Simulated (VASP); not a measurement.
# LuTl3 (P1) in VASP: further runs

LuTl3 is run at these levels: r2SCAN; tasks: single point.

All numbers are computed with VASP 6.6.1; they aren't measurements. Logs are shortened: lines on timing, memory, paths and dates and some standing lists are left out, and cuts for length are marked.

**1. The cell of the first run**

The typed cell holds 4 atoms: a = 4.644 Å, b = 4.474 Å, c = 4.652 Å, α = 89.53°, β = 88.81°, γ = 89.86°.

**2. Single point, r2SCAN**

The input, POSCAR:

```
LuTl3
1.0
    4.6432500000      0.0055200000      0.0483600000
    0.0055200000      4.4738100000      0.0188300000
    0.0483600000      0.0188300000      4.6512300000
Lu Tl
1 3
Direct
    0.0078200000      0.9957900000      0.9897800000
    0.0081688079      0.5096554887      0.5127951191
    0.4989800000      0.9968400000      0.5132400000
    0.4985100000      0.4842200000      0.9845300000
```

The input, INCAR.step1:

```
SYSTEM = LuTl3
PREC     = Accurate       ! precision mode
ENCUT    = 520            ! plane-wave cutoff, eV
ISMEAR   = -1             ! smearing method
SIGMA    = 0.15           ! smearing width, eV
LREAL    = .FALSE.        ! projectors in reciprocal space
LASPH    = .TRUE.         ! aspherical terms in the spheres
NELM     = 60             ! most SCF steps
NBANDS   = 40             ! bands
GGA      = PE             ! functional
ALGO     = Normal         ! electronic algorithm
EDIFF    = 1E-4           ! SCF threshold, eV
LWAVE    = .TRUE.         ! write WAVECAR
LCHARG   = .FALSE.        ! write CHGCAR
```

The input, INCAR.step2:

```
SYSTEM = LuTl3
PREC     = Accurate       ! precision mode
ENCUT    = 520            ! plane-wave cutoff, eV
EDIFF    = 1E-6           ! SCF threshold, eV
ISMEAR   = -1             ! smearing method
SIGMA    = 0.15           ! smearing width, eV
LREAL    = .FALSE.        ! projectors in reciprocal space
LASPH    = .TRUE.         ! aspherical terms in the spheres
NELM     = 60             ! most SCF steps
ALGO     = Normal         ! electronic algorithm
ISIF     = 2              ! what is computed and relaxed
LWAVE    = .FALSE.        ! write WAVECAR
LCHARG   = .FALSE.        ! write CHGCAR
METAGGA  = R2SCAN         ! meta-GGA
LMIXTAU  = .TRUE.       
NBANDS   = 40             ! bands
ISTART   = 1
```

The input, KPOINTS:

```
regular mesh
0
G
  4 4 4
  0 0 0
```

Potentials or basis: VASP PAW PBE potentials, release 64 (Lu, Tl_d).

Launch:

```bash
$ cat potpaw_PBE.64/Lu/POTCAR potpaw_PBE.64/Tl_d/POTCAR > POTCAR
$ cp INCAR.step1 INCAR
$ mpirun -np 1 vasp_std > vasp.out
$ cp INCAR.step2 INCAR
$ mpirun -np 1 vasp_std > vasp.out
```

OUTCAR:

```text
SYSTEM = LuTl3
   PREC = Accurate
   ENCUT = 520
   EDIFF = 1E-6
   ISMEAR = -1
   LREAL = .FALSE.
   LASPH = .TRUE.
   NELM = 60
   ISIF = 2
   METAGGA = R2SCAN
   ISTART = 1

 ion  position               nearest neighbor table
   1  0.008  0.996  0.990-   2 3.12   3 3.15   4 3.16   2 3.18   4 3.22   4 3.23   2 3.25   3 3.27
                             4 3.30   3 3.36   2 3.36   3 3.37
   2  0.008  0.510  0.513-   1 3.12   3 3.16   1 3.18   4 3.20   4 3.20   3 3.21   3 3.23   1 3.25
                             3 3.30   4 3.32   1 3.36   4 3.45
   3  0.499  0.997  0.513-   4 3.10   1 3.15   2 3.16   4 3.16   2 3.21   2 3.23   1 3.27   4 3.27
                             2 3.30   1 3.36   1 3.37   4 3.38
   4  0.499  0.484  0.985-   3 3.10   3 3.16   1 3.16   2 3.20   2 3.20   1 3.22   1 3.23   3 3.27
                             1 3.30   2 3.32   3 3.38   2 3.45

  LATTYP: Found a triclinic cell.
 ALAT       =     4.6435051117
 B/A-ratio  =     1.4006261172
 C/A-ratio  =     1.7183438167
 COS(alpha) =     0.0008933569
 COS(beta)  =     0.5927070115
 COS(gamma) =     0.6990797337

  Lattice vectors:

 A1 = (  -4.6432500000,  -0.0055200000,  -0.0483600000)
 A2 = (  -4.5948900000,   0.0133100000,   4.6028700000)
 A3 = (  -4.6860900000,   4.4494600000,  -4.6807600000)

Analysis of symmetry for initial positions (statically):
=====================================================================
 Subroutine PRICEL returns:
 Original cell was already a primitive cell.

 Routine SETGRP: Setting up the symmetry group for a
 triclinic supercell.

 Subroutine GETGRP returns: Found  1 space group operations
 (whereof  1 operations were pure point group operations)
 out of a pool of  2 trial point group operations.

The static configuration has the point symmetry C_1 .

Analysis of symmetry for dynamics (positions and initial velocities):
=====================================================================
 Subroutine PRICEL returns:
 Original cell was already a primitive cell.

 Routine SETGRP: Setting up the symmetry group for a
 triclinic supercell.

 Subroutine GETGRP returns: Found  1 space group operations
 (whereof  1 operations were pure point group operations)
 out of a pool of  2 trial point group operations.

The dynamic configuration has the point symmetry C_1 .

 Subroutine INISYM returns: Found  1 space group operations
 (whereof  1 operations are pure point group operations),
 and found     1 'primitive' translations

----------------------------------------------------------------------------------------

                                     Primitive cell

  volume of cell :      96.6078

  direct lattice vectors                    reciprocal lattice vectors
     4.643250000  0.005520000  0.048360000     0.215390010 -0.000256337 -0.002238426
     0.005520000  4.473810000  0.018830000    -0.000256337  0.223527241 -0.000902261
     0.048360000  0.018830000  4.651230000    -0.002238426 -0.000902261  0.215023819

  length of vectors
     4.643505112  4.473853032  4.651519512     0.215401794  0.223529209  0.215037363

  position of ions in fractional coordinates (direct lattice)
     0.007820000  0.995790000  0.989780000
     0.008168808  0.509655489  0.512795119
     0.498980000  0.996840000  0.513240000
     0.498510000  0.484220000  0.984530000

  ion indices of the primitive-cell ions
   primitive index   ion index
                 1           1
                 2           2
                 3           3
                 4           4

----------------------------------------------------------------------------------------

 KPOINTS: regular mesh

Automatic generation of k-mesh.
 Grid dimensions read from file:
 generate k-points for:    4    4    4

 Generating k-lattice:

  Cartesian coordinates                     Fractional coordinates (reciprocal lattice)
     0.053847503 -0.000064084 -0.000559606     0.250000000 -0.000000000 -0.000000000
    -0.000064084  0.055881810 -0.000225565     0.000000000  0.250000000  0.000000000
    -0.000559606 -0.000225565  0.053755955     0.000000000  0.000000000  0.250000000

  Length of vectors
     0.053850448  0.055882302  0.053759341

  Shift w.r.t. Gamma in fractional coordinates (k-lattice)
     0.000000000  0.000000000  0.000000000

 Subroutine IBZKPT returns following result:
 ===========================================

 Found     36 irreducible k-points:

 Following reciprocal coordinates:
            Coordinates               Weight
  0.000000  0.000000  0.000000      1.000000
  0.250000  0.000000  0.000000      2.000000
  0.500000  0.000000  0.000000      1.000000
  0.000000  0.250000  0.000000      2.000000
  0.250000  0.250000  0.000000      2.000000
  0.500000  0.250000  0.000000      2.000000
[... 16 lines left out ...]
  0.000000 -0.250000  0.250000      2.000000
  0.250000 -0.250000  0.250000      2.000000
 [... further k-points ...]
   k-points           NKPTS =     36   k-points in BZ     NKDIM =     36   number of bands    NBANDS=     40
   number of dos      NEDOS =    301   number of ions     NIONS =      4
   total plane-waves  NPLWV =  46656
   dimension x,y,z NGX =    36 NGY =   36 NGZ =   36
   dimension x,y,z NGXF=    72 NGYF=   72 NGZF=   72
   ions per type =               1   3
   NGX,Y,Z   is equivalent  to a cutoff of  12.89, 13.38, 12.87 a.u.
   NGXF,Y,Z  is equivalent  to a cutoff of  25.78, 26.75, 25.73 a.u.
 SYSTEM =  LuTl3
   PREC   = accura    normal or accurate (medium, high low for compatibility)
   ISTART =      1    job   : 0-new  1-cont  2-samecut
   ICHARG =      0    charge: 1-file 2-atom 10-const
   ISPIN  =      1    spin polarized calculation?
   LNONCOLLINEAR =      F non collinear calculations
   LSORBIT =      F    spin-orbit coupling
   LASPH  =      T    aspherical Exc in radial PAW
   ENCUT  =  520.0 eV  38.22 Ry    6.18 a.u.   8.63  8.32  8.65*2*pi/ulx,y,z
   NELM   =     60;   NELMIN=  2; NELMDL=  0     # of ELM steps
   EDIFF  = 0.1E-05   stopping-criterion for ELM
   LREAL  =      F    real-space projection
   EDIFFG = 0.1E-04   stopping-criterion for IOM
   NSW    =      0    number of steps for IOM
   IBRION =     -1    ionic relax: 0-MD 1-quasi-New 2-CG
   NFREE  =      0    steps in history (QN), initial steepest desc. (CG)
   ISIF   =      2    stress and relaxation
   ISYM   =      2    0-nonsym 1-usesym 2-fastsym
   POTIM  = 0.5000    time-step for ionic-motion
   TEBEG  =    0.0;   TEEND  =   0.0 temperature during run
   PSTRESS=    0.0 pullay stress
   NELECT =      64.0000    total number of electrons
   NUPDOWN=      -1.0000    fix difference up-down
   EMIN   =  10.00;   EMAX   =-10.00  energy-range for DOS
   EFERMI =   0.00;   METHOD = LEGACY
   ISMEAR =    -1;   SIGMA  =   0.15  broadening in eV -4-tet -1-fermi 0-gaus
   EFERMI_NEDOS =   21; number of points for ismear=-14 and -15
   IALGO  =     38    algorithm
   IMIX   =      4    mixing-type and parameters
     AMIX     =   0.40;   BMIX     =  1.00
     AMIX_MAG =   1.60;   BMIX_MAG =  1.00
  volume/ion in A,a.u.               =      24.15       162.99
  Fermi-wavevector in a.u.,A,eV,Ry     =   1.427132  2.696888 27.711049  2.036705
  Thomas-Fermi vector in A             =   2.547334
   LORBIT       =      0    0 simple, 1 ext, 2 COOP (PROOUT), +10 PAW based schemes
   METAGGA = R2SCAN    functional components
   LHFCALC =     F    Hartree Fock is set to
   AEXX    =    0.0000 exact exchange contribution
   IVDW    =     0    specifies the selected vdW correction
   LEPSILON=     F    determine dielectric tensor
   LRPA    =     F    only Hartree local field effects (RPA)
 non-spin polarized calculation
  energy-cutoff  :      520.00
  volume of cell :       96.61
 maximum number of plane-waves:      2620
 NGX is ok and might be reduce to    36
   NGX = 17   NGY = 17   NGZ = 17

 number of electron      63.9999993 magnetization

 Free energy of the ion-electron system (eV)
  ---------------------------------------------------
  ext. energy  EPLUGINS =         0.00000000
  ---------------------------------------------------
  free energy    TOTEN  =      -198.28017055 eV

  energy without entropy =     -198.17930754  energy(sigma->0) =     -198.22973904

 E-fermi :   7.4010     XC(G=0): -12.1255

 val. band max:        7.2965237415   @ k =   0.5000   0.0000   0.5000
 cond. band min:       7.4362026368   @ k =   0.0000   0.2500   0.5000
 fundamental gap:      0.1396788953
 Fermi energy:         7.4010421890

 k-point     1 :       0.0000    0.0000    0.0000
  band No.  band energies     occupation
      1     -51.4369      2.00000
      2     -21.4707      2.00000
      3     -21.4583      2.00000
      4     -21.4331      2.00000
      5      -5.6237      2.00000
      6      -5.6031      2.00000
[... 32 lines left out ...]
     39      11.4254      0.00000
     40      11.7893      0.00000

 k-point     2 :       0.2500    0.0000    0.0000
  band No.  band energies     occupation
      1     -51.4368      2.00000
      2     -21.4753      2.00000
      3     -21.4624      2.00000
      4     -21.4337      2.00000
      5      -5.5674      2.00000
      6      -5.5031      2.00000
[... 32 lines left out ...]
     39      12.3729      0.00000
     40      12.5954      0.00000

 k-point     3 :       0.5000    0.0000    0.0000
  band No.  band energies     occupation
      1     -51.4367      2.00000
      2     -21.4819      2.00000
      3     -21.4644      2.00000
      4     -21.4343      2.00000
      5      -5.5275      2.00000
      6      -5.3319      2.00000
[... 32 lines left out ...]
     39      11.8341      0.00000
     40      11.9448      0.00000

 k-point     4 :       0.0000    0.2500    0.0000
  band No.  band energies     occupation
      1     -51.4367      2.00000
      2     -21.4713      2.00000
      3     -21.4588      2.00000
      4     -21.4447      2.00000
      5      -5.5005      2.00000
      6      -5.4768      2.00000
[... 32 lines left out ...]
     39      12.7330      0.00000
     40      12.8278      0.00000
[... 772 lines left out ...]
     39      12.5836      0.00000
     40      13.0710      0.00000

 k-point    23 :       0.0000   -0.2500    0.2500
  band No.  band energies     occupation
      1     -51.4367      2.00000
      2     -21.4759      2.00000
      3     -21.4609      2.00000
      4     -21.4447      2.00000
      5      -5.4595      2.00000
      6      -5.4373      2.00000
[... 32 lines left out ...]
     39      12.6347      0.00000
     40      12.9513      0.00000

 k-point    24 :       0.2500   -0.2500    0.2500
  band No.  band energies     occupation
      1     -51.4366      2.00000
      2     -21.4778      2.00000
      3     -21.4642      2.00000
      4     -21.4441      2.00000
      5      -5.4987      2.00000
      6      -5.3693      2.00000
[... 32 lines left out ...]
     39      13.5028      0.00000
     40      13.5628      0.00000

 [... further k-points ...]

------------------------ aborting loop because EDIFF is reached ----------------------------------------

  FORCE on cell =-STRESS in cart. coord.  units (eV):
  Direction    XX          YY          ZZ          XY          YZ          ZX
  --------------------------------------------------------------------------------------
  -------------------------------------------------------------------------------------
  Total        2.6730017      3.7887446      2.6301952      0.0136654      0.0014396     -0.1553490
  in kB       44.3299684     62.8338284     43.6200513      0.2266315      0.0238743     -2.5763611
  external PRESSURE =      50.2612827 kB  Pullay stress =       0.0000000 kB

 VOLUME and BASIS-vectors are now :
 -----------------------------------------------------------------------------
  energy-cutoff  :      520.00
  volume of cell :       96.61
      direct lattice vectors                 reciprocal lattice vectors
     4.643250000  0.005520000  0.048360000     0.215390010 -0.000256337 -0.002238426
     0.005520000  4.473810000  0.018830000    -0.000256337  0.223527241 -0.000902261
     0.048360000  0.018830000  4.651230000    -0.002238426 -0.000902261  0.215023819

 POSITION                                       TOTAL-FORCE (eV/Angst)
 -----------------------------------------------------------------------------------
      0.08967      4.47366      4.62282        -0.257129      0.034335      0.621916
      0.06554      2.28980      2.39512        -0.180342     -0.230311     -0.587396
      2.34721      4.47209      2.43010         0.240399      0.005667     -0.614648
      2.36499      2.18760      4.61250         0.197072      0.190308      0.580127
 -----------------------------------------------------------------------------------
    total drift:                                0.000333      0.021544      0.018508

  FREE ENERGIE OF THE ION-ELECTRON SYSTEM (eV)
  ---------------------------------------------------
  free  energy   TOTEN  =      -198.2801705541 eV

  energy  without entropy=     -198.1793075355  energy(sigma->0) =     -198.22973904
```

It took 3.3 min on 1 thread of Intel Xeon 6975P-C (Granite Rapids), shared host; peak memory 0.3 GiB.

What came out:

| Item | Value |
| --- | --- |
| Free energy | -198.2802 eV |
| Pressure | 5.0 GPa |
| Largest force | 0.674 eV/Å |
| Band gap on the k mesh | zero (bands 32 and 33 overlap by 3.33 eV) |

Forces on the atoms (eV/Å):
```
Lu  -0.257  0.034  0.622
Tl  -0.180 -0.230 -0.587
Tl   0.240  0.006 -0.615
Tl   0.197  0.190  0.580
```

Levels at points of the mesh, in eV from the Fermi level:
```tsv
k point	band 29	band 30	band 31	band 32	band 33	band 34	band 35	band 36
(0.00, 0.00, 0.00)	-3.87	-2.11	-2.04	-1.62	2.48	2.62	2.66	2.93
(0.50, 0.00, 0.00)	-3.27	-1.59	-1.28	-0.85	0.80	1.47	1.85	2.68
(0.00, 0.50, 0.00)	-3.49	-1.60	-1.49	-0.97	0.89	1.51	1.64	2.52
(0.50, 0.50, 0.00)	-6.02	-4.44	-0.44	-0.25	1.00	2.18	2.29	2.45
(0.00, 0.00, 0.50)	-3.28	-1.62	-1.29	-0.80	0.80	1.46	1.89	2.61
(0.50, 0.00, 0.50)	-6.02	-4.46	-0.20	-0.10	1.66	2.19	2.48	2.77
(0.00, 0.50, 0.50)	-6.02	-4.42	-0.48	-0.25	1.04	2.13	2.33	2.53
(0.50, 0.50, 0.50)	-6.04	-3.81	-3.11	-2.96	-2.91	1.48	3.23	3.43
```

Caveat: the cell stands under pressure; the PAW data sets were made with another functional, which shifts forces and pressure a little; spin-orbit coupling is left out, which moves the levels of the heavy elements.

(Continued in part 2 of 2.)

The gap in the log of VASP goes by the Fermi energy; the results here count the filled bands.